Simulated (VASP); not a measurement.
# KRb2RhF6 (Fm-3m) in VASP: a series of runs

The runs below take KRb2RhF6 through single point, with r2SCAN.

Everything below comes from runs of VASP 6.6.1. Logs are shortened: lines on timing, memory, paths and dates and some standing lists are left out, and cuts for length are marked.

## 1. The cell of the first run

It takes space group Fm-3m (No. 225, cubic). Conventional cell: a = 8.904 Å, b = 8.904 Å, c = 8.904 Å, α = 90.00°, β = 90.00°, γ = 90.00°. K (site symmetry m-3m) has 6 F at 2.47 Å within 3.3 Å. Within 4.2 Å of Rb (site symmetry -43m) lie 12 F at 3.16 Å and 4 K at 3.86 Å and 4 Rh at 3.86 Å. Rh (site symmetry m-3m) has 6 F at 1.98 Å within 2.6 Å. F (site symmetry 4mm) has 1 Rh at 1.98 Å and 1 K at 2.47 Å within 2.6 Å.

## 2. Single point, r2SCAN

Input file POSCAR:

```
KRb2RhF6
1.0
    0.0000000000      4.4521929900      4.4521929900
    4.4521929900      0.0000000000      4.4521929900
    4.4521929900      4.4521929900      0.0000000000
K Rb Rh F
1 2 1 6
Direct
    0.5000000000      0.5000000000      0.5000000000
    0.2500000000      0.2500000000      0.2500000000
    0.7500000000      0.7500000000      0.7500000000
    0.0000000000      0.0000000000      0.0000000000
    0.7776053400      0.2223946600      0.2223946600
    0.2223946600      0.7776053400      0.2223946600
    0.2223946600      0.7776053400      0.7776053400
    0.7776053400      0.2223946600      0.7776053400
    0.2223946600      0.2223946600      0.7776053400
    0.7776053400      0.7776053400      0.2223946600
```

Input file INCAR.step1:

```
SYSTEM = KRb2RhF6
PREC = Accurate
ENCUT = 660
ISMEAR = -1
SIGMA = 0.02
LREAL = .False.
LASPH = .True.
NELM = 120
NBANDS = 53
GGA = PE
ALGO = Normal
EDIFF = 1E-5
LWAVE = .True.
LCHARG = .False.
GGA_COMPAT = .False.
```

Input file INCAR.step2:

```
SYSTEM = KRb2RhF6
PREC = Accurate
ENCUT = 660
EDIFF = 1E-6
ISMEAR = -1
SIGMA = 0.02
LREAL = .False.
LASPH = .True.
NELM = 120
ALGO = Normal
ISIF = 2
LWAVE = .False.
LCHARG = .True.
METAGGA = R2SCAN
LMIXTAU = .True.
LELF = .True.
LVHAR = .True.
NBANDS = 53
ISTART = 1
GGA_COMPAT = .False.
```

Input file KPOINTS:

```
regular mesh
0
Gamma
  6 6 6
  0 0 0
```

Potentials or basis: VASP PAW PBE potentials, release 64 (K_sv, Rb_sv, Rh_pv, F).

Run with:

```bash
$ cat potpaw_PBE.64/K_sv/POTCAR potpaw_PBE.64/Rb_sv/POTCAR potpaw_PBE.64/Rh_pv/POTCAR potpaw_PBE.64/F/POTCAR > POTCAR
$ cp INCAR.step1 INCAR
$ mpirun -np 1 vasp_std > vasp.out
$ cp INCAR.step2 INCAR
$ mpirun -np 1 vasp_std > vasp.out
```

OUTCAR:

```text
SYSTEM = KRb2RhF6
   PREC = Accurate
   ENCUT = 660
   EDIFF = 1E-6
   ISMEAR = -1
   LREAL = .False.
   LASPH = .True.
   NELM = 120
   ISIF = 2
   METAGGA = R2SCAN
   ISTART = 1

 ion  position               nearest neighbor table
   1  0.500  0.500  0.500-   5 2.47   6 2.47   7 2.47   8 2.47   9 2.47  10 2.47   2 3.86   2 3.86
                             2 3.86   3 3.86   2 3.86   3 3.86   3 3.86   3 3.86
   2  0.250  0.250  0.250-   5 3.16   8 3.16  10 3.16   6 3.16   7 3.16  10 3.16   7 3.16   8 3.16
                             9 3.16   5 3.16   6 3.16   9 3.16   1 3.86   4 3.86   4 3.86   4 3.86
   3  0.750  0.750  0.750-   7 3.16   8 3.16  10 3.16   5 3.16   6 3.16  10 3.16   5 3.16   8 3.16
                             9 3.16   6 3.16   7 3.16   9 3.16   4 3.86   1 3.86   1 3.86   4 3.86
   4  0.000  0.000  0.000-   5 1.98   6 1.98   7 1.98   8 1.98   9 1.98  10 1.98   3 3.86   3 3.86
                             2 3.86   3 3.86   3 3.86   2 3.86   2 3.86   2 3.86
   5  0.778  0.222  0.222-   4 1.98   1 2.47   3 3.16   2 3.16   3 3.16   2 3.16
   6  0.222  0.778  0.222-   4 1.98   1 2.47   3 3.16   2 3.16   3 3.16   2 3.16
   7  0.222  0.778  0.778-   4 1.98   1 2.47   3 3.16   3 3.16   2 3.16   2 3.16
   8  0.778  0.222  0.778-   4 1.98   1 2.47   3 3.16   3 3.16   2 3.16   2 3.16
   9  0.222  0.222  0.778-   4 1.98   1 2.47   3 3.16   2 3.16   3 3.16   2 3.16
  10  0.778  0.778  0.222-   4 1.98   1 2.47   3 3.16   3 3.16   2 3.16   2 3.16

  LATTYP: Found a face centered cubic cell.
 ALAT       =     8.9043859800

  Lattice vectors:

 A1 = (   0.0000000000,   4.4521929900,   4.4521929900)
 A2 = (   4.4521929900,   0.0000000000,   4.4521929900)
 A3 = (   4.4521929900,   4.4521929900,   0.0000000000)

Analysis of symmetry for initial positions (statically):
=====================================================================
 Subroutine PRICEL returns:
 Original cell was already a primitive cell.

 Routine SETGRP: Setting up the symmetry group for a
 face centered cubic supercell.

 Subroutine GETGRP returns: Found 48 space group operations
 (whereof 48 operations were pure point group operations)
 out of a pool of 48 trial point group operations.

The static configuration has the point symmetry O_h .

Analysis of symmetry for dynamics (positions and initial velocities):
=====================================================================
 Subroutine PRICEL returns:
 Original cell was already a primitive cell.

 Routine SETGRP: Setting up the symmetry group for a
 face centered cubic supercell.

 Subroutine GETGRP returns: Found 48 space group operations
 (whereof 48 operations were pure point group operations)
 out of a pool of 48 trial point group operations.

The dynamic configuration has the point symmetry O_h .

 Subroutine INISYM returns: Found 48 space group operations
 (whereof 48 operations are pure point group operations),
 and found     1 'primitive' translations

----------------------------------------------------------------------------------------

                                     Primitive cell

  volume of cell :     176.5029

  direct lattice vectors                    reciprocal lattice vectors
     0.000000000  4.452192990  4.452192990    -0.112304206  0.112304206  0.112304206
     4.452192990  0.000000000  4.452192990     0.112304206 -0.112304206  0.112304206
     4.452192990  4.452192990  0.000000000     0.112304206  0.112304206 -0.112304206

  length of vectors
     6.296351709  6.296351709  6.296351709     0.194516591  0.194516591  0.194516591

  position of ions in fractional coordinates (direct lattice)
     0.500000000  0.500000000  0.500000000
     0.250000000  0.250000000  0.250000000
     0.750000000  0.750000000  0.750000000
     0.000000000  0.000000000  0.000000000
     0.777605340  0.222394660  0.222394660
     0.222394660  0.777605340  0.222394660
     0.222394660  0.777605340  0.777605340
     0.777605340  0.222394660  0.777605340
     0.222394660  0.222394660  0.777605340
     0.777605340  0.777605340  0.222394660

  ion indices of the primitive-cell ions
   primitive index   ion index
                 1           1
                 2           2
                 3           3
                 4           4
                 5           5
                 6           6
                 7           7
                 8           8
                 9           9
                10          10

----------------------------------------------------------------------------------------

 KPOINTS: regular mesh

Automatic generation of k-mesh.
 Grid dimensions read from file:
 generate k-points for:    6    6    6

 Generating k-lattice:

  Cartesian coordinates                     Fractional coordinates (reciprocal lattice)
    -0.018717368  0.018717368  0.018717368     0.166666667  0.000000000  0.000000000
     0.018717368 -0.018717368  0.018717368     0.000000000  0.166666667  0.000000000
     0.018717368  0.018717368 -0.018717368     0.000000000  0.000000000  0.166666667

  Length of vectors
     0.032419432  0.032419432  0.032419432

  Shift w.r.t. Gamma in fractional coordinates (k-lattice)
     0.000000000  0.000000000  0.000000000

 Subroutine IBZKPT returns following result:
 ===========================================

 Found     16 irreducible k-points:

 Following reciprocal coordinates:
            Coordinates               Weight
  0.000000  0.000000  0.000000      1.000000
  0.166667  0.000000  0.000000      8.000000
  0.333333  0.000000  0.000000      8.000000
  0.500000  0.000000  0.000000      4.000000
  0.166667  0.166667  0.000000      6.000000
  0.333333  0.166667  0.000000     24.000000
[... 8 lines left out ...]
 -0.333333  0.333333  0.166667     24.000000
 -0.333333  0.500000  0.166667     12.000000
   k-points           NKPTS =     16   k-points in BZ     NKDIM =     16   number of bands    NBANDS=     53
   number of dos      NEDOS =    301   number of ions     NIONS =     10
   total plane-waves  NPLWV = 157464
   dimension x,y,z NGX =    54 NGY =   54 NGZ =   54
   dimension x,y,z NGXF=   108 NGYF=  108 NGZF=  108
   ions per type =               1   2   1   6
   NGX,Y,Z   is equivalent  to a cutoff of  14.26, 14.26, 14.26 a.u.
   NGXF,Y,Z  is equivalent  to a cutoff of  28.52, 28.52, 28.52 a.u.
 SYSTEM =  KRb2RhF6
   PREC   = accura    normal or accurate (medium, high low for compatibility)
   ISTART =      1    job   : 0-new  1-cont  2-samecut
   ICHARG =      0    charge: 1-file 2-atom 10-const
   ISPIN  =      1    spin polarized calculation?
   LNONCOLLINEAR =      F non collinear calculations
   LSORBIT =      F    spin-orbit coupling
   LASPH  =      T    aspherical Exc in radial PAW
   ENCUT  =  660.0 eV  48.51 Ry    6.96 a.u.  13.19 13.19 13.19*2*pi/ulx,y,z
   NELM   =    120;   NELMIN=  2; NELMDL=  0     # of ELM steps
   EDIFF  = 0.1E-05   stopping-criterion for ELM
   LREAL  =      F    real-space projection
[... 7 lines left out ...]
   TEBEG  =    0.0;   TEEND  =   0.0 temperature during run
   PSTRESS=    0.0 pullay stress
   NELECT =      84.0000    total number of electrons
   NUPDOWN=      -1.0000    fix difference up-down
   EMIN   =  10.00;   EMAX   =-10.00  energy-range for DOS
   EFERMI =   0.00;   METHOD = LEGACY
   ISMEAR =    -1;   SIGMA  =   0.02  broadening in eV -4-tet -1-fermi 0-gaus
   EFERMI_NEDOS =   21; number of points for ismear=-14 and -15
   IALGO  =     38    algorithm
   IMIX   =      4    mixing-type and parameters
     AMIX     =   0.40;   BMIX     =  1.00
     AMIX_MAG =   1.60;   BMIX_MAG =  1.00
  volume/ion in A,a.u.               =      17.65       119.11
  Fermi-wavevector in a.u.,A,eV,Ry     =   1.278156  2.415365 22.227612  1.633683
  Thomas-Fermi vector in A             =   2.410715
   LORBIT       =      0    0 simple, 1 ext, 2 COOP (PROOUT), +10 PAW based schemes
   METAGGA = R2SCAN    functional components
   LHFCALC =     F    Hartree Fock is set to
   AEXX    =    0.0000 exact exchange contribution
   IVDW    =     0    specifies the selected vdW correction
   LEPSILON=     F    determine dielectric tensor
   LRPA    =     F    only Hartree local field effects (RPA)
 non-spin polarized calculation
  energy-cutoff  :      660.00
  volume of cell :      176.50
 maximum number of plane-waves:      6855
 NGX is ok and might be reduce to    54
   NGX = 27   NGY = 27   NGZ = 27

 number of electron      84.0000018 magnetization

 Free energy of the ion-electron system (eV)
  ---------------------------------------------------
  ext. energy  EPLUGINS =         0.00000000
  ---------------------------------------------------
  free energy    TOTEN  =      -102.83151695 eV

  energy without entropy =     -102.83151695  energy(sigma->0) =     -102.83151695

 E-fermi :   0.7246     XC(G=0):  -9.3900

 val. band max:        0.1638499551   @ k =   0.5000   0.5000   0.0000
 cond. band min:       2.9535508769   @ k =   0.5000   0.5000   0.0000
 fundamental gap:      2.7897009218
 Fermi energy:         0.7245628710

 k-point     1 :       0.0000    0.0000    0.0000
  band No.  band energies     occupation
      1     -47.3462      2.00000
      2     -47.3462      2.00000
      3     -47.3462      2.00000
      4     -29.0038      2.00000
      5     -26.2364      2.00000
      6     -26.1960      2.00000
[... 45 lines left out ...]
     52       8.8401      0.00000
     53       8.8401      0.00000

 k-point     2 :       0.1667    0.0000    0.0000
  band No.  band energies     occupation
      1     -47.3462      2.00000
      2     -47.3462      2.00000
      3     -47.3462      2.00000
      4     -29.0034      2.00000
      5     -26.2327      2.00000
      6     -26.1977      2.00000
[... 45 lines left out ...]
     52       8.8215      0.00000
     53       8.8215      0.00000

 k-point     3 :       0.3333    0.0000    0.0000
  band No.  band energies     occupation
      1     -47.3462      2.00000
      2     -47.3462      2.00000
      3     -47.3462      2.00000
      4     -29.0027      2.00000
      5     -26.2233      2.00000
      6     -26.2030      2.00000
[... 45 lines left out ...]
     52       8.7273      0.00000
     53       8.7273      0.00000
[... 617 lines left out ...]
 k-point    15 :      -0.3333    0.3333    0.1667
  band No.  band energies     occupation
      1     -47.3462      2.00000
      2     -47.3462      2.00000
      3     -47.3462      2.00000
      4     -29.0023      2.00000
      5     -26.2112      2.00000
      6     -26.2108      2.00000
[... 45 lines left out ...]
     52       9.1203      0.00000
     53       9.2131      0.00000

 k-point    16 :      -0.3333    0.5000    0.1667
  band No.  band energies     occupation
      1     -47.3462      2.00000
      2     -47.3462      2.00000
      3     -47.3462      2.00000
      4     -29.0023      2.00000
      5     -26.2140      2.00000
      6     -26.2072      2.00000
[... 45 lines left out ...]
     52       9.0809      0.00000
     53       9.5033      0.00000

------------------------ aborting loop because EDIFF is reached ----------------------------------------

  FORCE on cell =-STRESS in cart. coord.  units (eV):
  Direction    XX          YY          ZZ          XY          YZ          ZX
  --------------------------------------------------------------------------------------
  -------------------------------------------------------------------------------------
  Total        0.0203177      0.0203177      0.0203177      0.0000000      0.0000000      0.0000000
  in kB        0.1844311      0.1844311      0.1844311      0.0000000      0.0000000      0.0000000
  external PRESSURE =       0.1844311 kB  Pullay stress =       0.0000000 kB

 VOLUME and BASIS-vectors are now :
 -----------------------------------------------------------------------------
  energy-cutoff  :      660.00
  volume of cell :      176.50
      direct lattice vectors                 reciprocal lattice vectors
     0.000000000  4.452192990  4.452192990    -0.112304206  0.112304206  0.112304206
     4.452192990  0.000000000  4.452192990     0.112304206 -0.112304206  0.112304206
     4.452192990  4.452192990  0.000000000     0.112304206  0.112304206 -0.112304206

 POSITION                                       TOTAL-FORCE (eV/Angst)
 -----------------------------------------------------------------------------------
      4.45219      4.45219      4.45219        -0.000000     -0.000000      0.000000
      2.22610      2.22610      2.22610         0.000000     -0.000000     -0.000000
      6.67829      6.67829      6.67829        -0.000000     -0.000000     -0.000000
      0.00000      0.00000      0.00000        -0.000000     -0.000000     -0.000000
      1.98029      4.45219      4.45219         0.066893     -0.000000      0.000000
      4.45219      1.98029      4.45219        -0.000000      0.066893      0.000000
      6.92410      4.45219      4.45219        -0.066893     -0.000000      0.000000
      4.45219      6.92410      4.45219        -0.000000     -0.066893      0.000000
      4.45219      4.45219      1.98029        -0.000000     -0.000000      0.066893
      4.45219      4.45219      6.92410        -0.000000     -0.000000     -0.066893
 -----------------------------------------------------------------------------------
    total drift:                                0.000000      0.000000     -0.000000

  FREE ENERGIE OF THE ION-ELECTRON SYSTEM (eV)
  ---------------------------------------------------
  free  energy   TOTEN  =      -102.8315169491 eV

  energy  without entropy=     -102.8315169491  energy(sigma->0) =     -102.83151695
```

Run time: 8.6 min. Hardware: 1 thread of AMD EPYC 9R45 (Zen 5), shared host; peak memory 0.51 GiB.

Results:

| Property | Result |
| --- | --- |
| Free energy | -102.8315 eV |
| Pressure | 0.0 GPa |
| Largest force | 0.067 eV/Å |
| Band gap on the k mesh | 2.79 eV |

Forces on the atoms (eV/Å):
```
K    0.000  0.000  0.000
Rb   0.000  0.000  0.000
Rb   0.000  0.000  0.000
Rh   0.000  0.000  0.000
F    0.067  0.000  0.000
F    0.000  0.067  0.000
F   -0.067  0.000  0.000
F    0.000 -0.067  0.000
F    0.000  0.000  0.067
F    0.000  0.000 -0.067
```

Caveat: the PAW data sets were made with another functional, which shifts forces and pressure a little. r2SCAN opens gaps a little over a GGA but as a rule still falls short of measured ones.

(Part 1 of 2 ends here.)
